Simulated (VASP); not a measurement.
# LuAs (Fm-3m) in VASP: further runs

The runs below take LuAs through single point, with PBEsol.

Everything below comes from runs of VASP 6.6.1. Logs are shortened: lines on timing, memory, paths and dates and some standing lists are left out, and cuts for length are marked.

## (1) The cell of the first run

It takes space group Fm-3m (No. 225, cubic). The conventional cell has a = 5.434 Å, b = 5.434 Å, c = 5.434 Å, α = 90.00°, β = 90.00°, γ = 90.00°. Within 3.6 Å of Lu (site symmetry m-3m) lie 6 As at 2.72 Å. As (site symmetry m-3m) has 6 Lu at 2.72 Å within 3.6 Å.

## (2) Single point, PBEsol

File INCAR:

```
SYSTEM = LuAs
PREC = Accurate
ENCUT = 600
EDIFF = 1E-6
ISMEAR = 1
SIGMA = 0.1
LREAL = .False.
LASPH = .True.
NELM = 120
ALGO = Normal
ISIF = 2
LWAVE = .False.
LCHARG = .False.
GGA = PS
NBANDS = 22
GGA_COMPAT = .False.
```

File KPOINTS:

```
regular mesh
0
Gamma
  8 8 8
  0 0 0
```

File POSCAR:

```
LuAs
1.0
    0.0000000000      2.7170088038      2.7170088038
    2.7170088038      0.0000000000      2.7170088038
    2.7170088038      2.7170088038      0.0000000000
Lu As
1 1
Direct
    0.5000000000      0.5000000000      0.5000000000
    0.0000000000      0.0000000000      0.0000000000
```

Potentials or basis: VASP PAW PBE potentials, release 64 (Lu, As).

The run is started by

```
$ cat potpaw_PBE.64/Lu/POTCAR potpaw_PBE.64/As/POTCAR > POTCAR
$ mpirun -np 1 vasp_std > vasp.out
```

OUTCAR:

```text
SYSTEM = LuAs
   PREC = Accurate
   ENCUT = 600
   EDIFF = 1E-6
   ISMEAR = 1
   LREAL = .False.
   LASPH = .True.
   NELM = 120
   ISIF = 2
   GGA = PS

 ion  position               nearest neighbor table
   1  0.500  0.500  0.500-   2 2.72   2 2.72   2 2.72   2 2.72   2 2.72   2 2.72
   2  0.000  0.000  0.000-   1 2.72   1 2.72   1 2.72   1 2.72   1 2.72   1 2.72

  LATTYP: Found a face centered cubic cell.
 ALAT       =     5.4340176076

  Lattice vectors:

 A1 = (   0.0000000000,   2.7170088038,   2.7170088038)
 A2 = (   2.7170088038,   0.0000000000,   2.7170088038)
 A3 = (   2.7170088038,   2.7170088038,   0.0000000000)

Analysis of symmetry for initial positions (statically):
=====================================================================
 Subroutine PRICEL returns:
 Original cell was already a primitive cell.

 Routine SETGRP: Setting up the symmetry group for a
 face centered cubic supercell.

 Subroutine GETGRP returns: Found 48 space group operations
 (whereof 48 operations were pure point group operations)
 out of a pool of 48 trial point group operations.

The static configuration has the point symmetry O_h .

Analysis of symmetry for dynamics (positions and initial velocities):
=====================================================================
 Subroutine PRICEL returns:
 Original cell was already a primitive cell.

 Routine SETGRP: Setting up the symmetry group for a
 face centered cubic supercell.

 Subroutine GETGRP returns: Found 48 space group operations
 (whereof 48 operations were pure point group operations)
 out of a pool of 48 trial point group operations.

The dynamic configuration has the point symmetry O_h .

 Subroutine INISYM returns: Found 48 space group operations
 (whereof 48 operations are pure point group operations),
 and found     1 'primitive' translations

----------------------------------------------------------------------------------------

                                     Primitive cell

  volume of cell :      40.1147

  direct lattice vectors                    reciprocal lattice vectors
     0.000000000  2.717008804  2.717008804    -0.184025904  0.184025904  0.184025904
     2.717008804  0.000000000  2.717008804     0.184025904 -0.184025904  0.184025904
     2.717008804  2.717008804  0.000000000     0.184025904  0.184025904 -0.184025904

  length of vectors
     3.842430699  3.842430699  3.842430699     0.318742215  0.318742215  0.318742215

  position of ions in fractional coordinates (direct lattice)
     0.500000000  0.500000000  0.500000000
     0.000000000  0.000000000  0.000000000

  ion indices of the primitive-cell ions
   primitive index   ion index
                 1           1
                 2           2

----------------------------------------------------------------------------------------

 KPOINTS: regular mesh

Automatic generation of k-mesh.
 Grid dimensions read from file:
 generate k-points for:    8    8    8

 Generating k-lattice:

  Cartesian coordinates                     Fractional coordinates (reciprocal lattice)
    -0.023003238  0.023003238  0.023003238     0.125000000  0.000000000  0.000000000
     0.023003238 -0.023003238  0.023003238     0.000000000  0.125000000  0.000000000
     0.023003238  0.023003238 -0.023003238     0.000000000  0.000000000  0.125000000

  Length of vectors
     0.039842777  0.039842777  0.039842777

  Shift w.r.t. Gamma in fractional coordinates (k-lattice)
     0.000000000  0.000000000  0.000000000

 Subroutine IBZKPT returns following result:
 ===========================================

 Found     29 irreducible k-points:

 Following reciprocal coordinates:
            Coordinates               Weight
  0.000000  0.000000  0.000000      1.000000
  0.125000  0.000000  0.000000      8.000000
  0.250000  0.000000  0.000000      8.000000
  0.375000  0.000000  0.000000      8.000000
  0.500000  0.000000  0.000000      4.000000
  0.125000  0.125000  0.000000      6.000000
[... 16 lines left out ...]
  0.500000  0.250000  0.125000     48.000000
 -0.375000  0.250000  0.125000     24.000000
 [... further k-points ...]
   k-points           NKPTS =     29   k-points in BZ     NKDIM =     29   number of bands    NBANDS=     22
   number of dos      NEDOS =    301   number of ions     NIONS =      2
   total plane-waves  NPLWV =  32768
   dimension x,y,z NGX =    32 NGY =   32 NGZ =   32
   dimension x,y,z NGXF=    64 NGYF=   64 NGZF=   64
   ions per type =               1   1
   NGX,Y,Z   is equivalent  to a cutoff of  13.85, 13.85, 13.85 a.u.
   NGXF,Y,Z  is equivalent  to a cutoff of  27.69, 27.69, 27.69 a.u.
 SYSTEM =  LuAs
   PREC   = accura    normal or accurate (medium, high low for compatibility)
   ISTART =      0    job   : 0-new  1-cont  2-samecut
   ICHARG =      2    charge: 1-file 2-atom 10-const
   ISPIN  =      1    spin polarized calculation?
   LNONCOLLINEAR =      F non collinear calculations
   LSORBIT =      F    spin-orbit coupling
   LASPH  =      T    aspherical Exc in radial PAW
   ENCUT  =  600.0 eV  44.10 Ry    6.64 a.u.   7.67  7.67  7.67*2*pi/ulx,y,z
   NELM   =    120;   NELMIN=  2; NELMDL= -5     # of ELM steps
   EDIFF  = 0.1E-05   stopping-criterion for ELM
   LREAL  =      F    real-space projection
   EDIFFG = 0.1E-04   stopping-criterion for IOM
   NSW    =      0    number of steps for IOM
   IBRION =     -1    ionic relax: 0-MD 1-quasi-New 2-CG
   NFREE  =      0    steps in history (QN), initial steepest desc. (CG)
   ISIF   =      2    stress and relaxation
   ISYM   =      2    0-nonsym 1-usesym 2-fastsym
   POTIM  = 0.5000    time-step for ionic-motion
   TEBEG  =    0.0;   TEEND  =   0.0 temperature during run
   PSTRESS=    0.0 pullay stress
   NELECT =      30.0000    total number of electrons
   NUPDOWN=      -1.0000    fix difference up-down
   EMIN   =  10.00;   EMAX   =-10.00  energy-range for DOS
   EFERMI =   0.00;   METHOD = LEGACY
   ISMEAR =     1;   SIGMA  =   0.10  broadening in eV -4-tet -1-fermi 0-gaus
   EFERMI_NEDOS =   21; number of points for ismear=-14 and -15
   IALGO  =     38    algorithm
   IMIX   =      4    mixing-type and parameters
     AMIX     =   0.40;   BMIX     =  1.00
     AMIX_MAG =   1.60;   BMIX_MAG =  1.00
  volume/ion in A,a.u.               =      20.06       135.35
  Fermi-wavevector in a.u.,A,eV,Ry     =   1.485984  2.808103 30.043693  2.208149
  Thomas-Fermi vector in A             =   2.599327
   LORBIT       =      0    0 simple, 1 ext, 2 COOP (PROOUT), +10 PAW based schemes
   GGA     = PS    functional components
   LHFCALC =     F    Hartree Fock is set to
   AEXX    =    0.0000 exact exchange contribution
   IVDW    =     0    specifies the selected vdW correction
   LEPSILON=     F    determine dielectric tensor
   LRPA    =     F    only Hartree local field effects (RPA)
 non-spin polarized calculation
 Methfessel and Paxton  Order N= 1 SIGMA  =   0.10
  energy-cutoff  :      600.00
  volume of cell :       40.11
 maximum number of plane-waves:      1363
   NGX = 15   NGY = 15   NGZ = 15

 number of electron      29.9999996 magnetization

 Free energy of the ion-electron system (eV)
  ---------------------------------------------------
  ext. energy  EPLUGINS =         0.00000000
  ---------------------------------------------------
  free energy    TOTEN  =       -12.84918291 eV

  energy without entropy =      -12.84874955  energy(sigma->0) =      -12.84903846

 E-fermi :   4.3745     XC(G=0): -11.5679

 val. band max:        4.2374432882   @ k =   0.1250   0.0000   0.0000
 cond. band min:       4.3944438805   @ k =   0.1250   0.1250   0.0000
 fundamental gap:      0.1570005922
 Fermi energy:         4.3745064744

 k-point     1 :       0.0000    0.0000    0.0000
  band No.  band energies     occupation
      1     -51.2247      2.00000
      2     -21.8902      2.00000
      3     -21.8902      2.00000
      4     -21.8902      2.00000
      5      -7.7676      2.00000
      6      -0.1332      2.00000
[... 14 lines left out ...]
     21       9.0036      0.00000
     22      12.6419      0.00000

 k-point     2 :       0.1250    0.0000    0.0000
  band No.  band energies     occupation
      1     -51.2236      2.00000
      2     -21.9276      2.00000
      3     -21.8929      2.00000
      4     -21.8929      2.00000
      5      -7.5234      2.00000
      6      -0.1474      2.00000
[... 14 lines left out ...]
     21      10.2657      0.00000
     22      13.4130      0.00000

 k-point     3 :       0.2500    0.0000    0.0000
  band No.  band energies     occupation
      1     -51.2209      2.00000
      2     -22.0162      2.00000
      3     -21.8993      2.00000
      4     -21.8993      2.00000
      5      -6.8571      2.00000
      6      -0.2066      2.00000
[... 14 lines left out ...]
     21      12.0098      0.00000
     22      14.4555      0.00000

 k-point     4 :       0.3750    0.0000    0.0000
  band No.  band energies     occupation
      1     -51.2182      2.00000
      2     -22.1023      2.00000
      3     -21.9057      2.00000
      4     -21.9057      2.00000
      5      -5.9996      2.00000
      6      -0.6055      2.00000
[... 14 lines left out ...]
     21      12.3990      0.00000
     22      14.5288      0.00000

 k-point     5 :       0.5000    0.0000    0.0000
  band No.  band energies     occupation
      1     -51.2171      2.00000
      2     -22.1372      2.00000
      3     -21.9083      2.00000
      4     -21.9083      2.00000
      5      -5.5250      2.00000
      6      -1.1973      2.00000
[... 14 lines left out ...]
     21      12.3597      0.00000
     22      14.7167      0.00000

 k-point     6 :       0.1250    0.1250    0.0000
  band No.  band energies     occupation
      1     -51.2232      2.00000
      2     -21.9234      2.00000
      3     -21.9019      2.00000
      4     -21.9019      2.00000
      5      -7.4550      2.00000
      6      -0.1412      2.00000
[... 14 lines left out ...]
     21      11.1965      0.00000
     22      13.6490      0.00000

 k-point     7 :       0.2500    0.1250    0.0000
  band No.  band energies     occupation
      1     -51.2210      2.00000
      2     -21.9886      2.00000
      3     -21.9129      2.00000
      4     -21.9068      2.00000
      5      -6.9689      2.00000
      6      -0.1726      2.00000
[... 324 lines left out ...]
      6      -0.1342      2.00000
[... 14 lines left out ...]
     21      12.3459      0.00000
     22      14.9883      0.00000

 k-point    21 :       0.5000    0.5000    0.0000
  band No.  band energies     occupation
      1     -51.2142      2.00000
      2     -22.0920      2.00000
      3     -21.9710      2.00000
      4     -21.9710      2.00000
      5      -6.1945      2.00000
      6      -0.1055      2.00000
[... 14 lines left out ...]
     21      11.7990      0.00000
     22      16.5608      0.00000

 k-point    22 :       0.3750    0.2500    0.1250
  band No.  band energies     occupation
      1     -51.2188      2.00000
      2     -22.0306      2.00000
      3     -21.9452      2.00000
      4     -21.9114      2.00000
      5      -6.4909      2.00000
      6      -0.2016      2.00000
[... 14 lines left out ...]
     21      12.7023      0.00000
     22      15.1565      0.00000

 k-point    23 :       0.5000    0.2500    0.1250
  band No.  band energies     occupation
      1     -51.2166      2.00000
      2     -22.0764      2.00000
      3     -21.9660      2.00000
      4     -21.9226      2.00000
      5      -5.9378      2.00000
      6      -0.3088      2.00000
[... 14 lines left out ...]
     21      13.1144      0.00000
     22      14.4672      0.00000

 k-point    24 :      -0.3750    0.2500    0.1250
  band No.  band energies     occupation
      1     -51.2157      2.00000
      2     -22.0966      2.00000
      3     -21.9704      2.00000
      4     -21.9300      2.00000
      5      -5.6754      2.00000
      6      -0.4450      2.00000
[... 14 lines left out ...]
     21      12.1913      0.00000
     22      15.4424      0.00000

 [... further k-points ...]
[... 5 lines left out ...]
  --------------------------------------------------------------------------------------
  -------------------------------------------------------------------------------------
  Total        2.6794369      2.6794369      2.6794369      0.0000000      0.0000000      0.0000000
  in kB      107.0165579    107.0165579    107.0165579      0.0000000      0.0000000      0.0000000
  external PRESSURE =     107.0165579 kB  Pullay stress =       0.0000000 kB

 VOLUME and BASIS-vectors are now :
 -----------------------------------------------------------------------------
  energy-cutoff  :      600.00
  volume of cell :       40.11
      direct lattice vectors                 reciprocal lattice vectors
     0.000000000  2.717008804  2.717008804    -0.184025904  0.184025904  0.184025904
     2.717008804  0.000000000  2.717008804     0.184025904 -0.184025904  0.184025904
     2.717008804  2.717008804  0.000000000     0.184025904  0.184025904 -0.184025904

 POSITION                                       TOTAL-FORCE (eV/Angst)
 -----------------------------------------------------------------------------------
      2.71701      2.71701      2.71701        -0.000000     -0.000000      0.000000
      0.00000      0.00000      0.00000         0.000000      0.000000     -0.000000
 -----------------------------------------------------------------------------------
    total drift:                               -0.000000     -0.000000      0.000000

  FREE ENERGIE OF THE ION-ELECTRON SYSTEM (eV)
  ---------------------------------------------------
  free  energy   TOTEN  =       -12.8491829133 eV

  energy  without entropy=      -12.8487495498  energy(sigma->0) =      -12.84903846
```

Run time: 18 s. Hardware: 1 thread of Intel Xeon 6975P-C (Granite Rapids), shared host; peak memory 0.2 GiB.

What came out:

```yaml
Free_energy: -12.8492 eV
Pressure: 10.7 GPa
Band_gap_on_the_k_mesh: zero (bands 15 and 16 overlap by 1.65 eV)
```

Caveat: the cell stands under pressure; the PAW data sets were made with another functional, which shifts forces and pressure a little; spin-orbit coupling is left out, which moves the levels of the heavy elements.

(Continued in part 2 of 2.)

The gap in the log of VASP goes by the Fermi energy; the results here count the filled bands.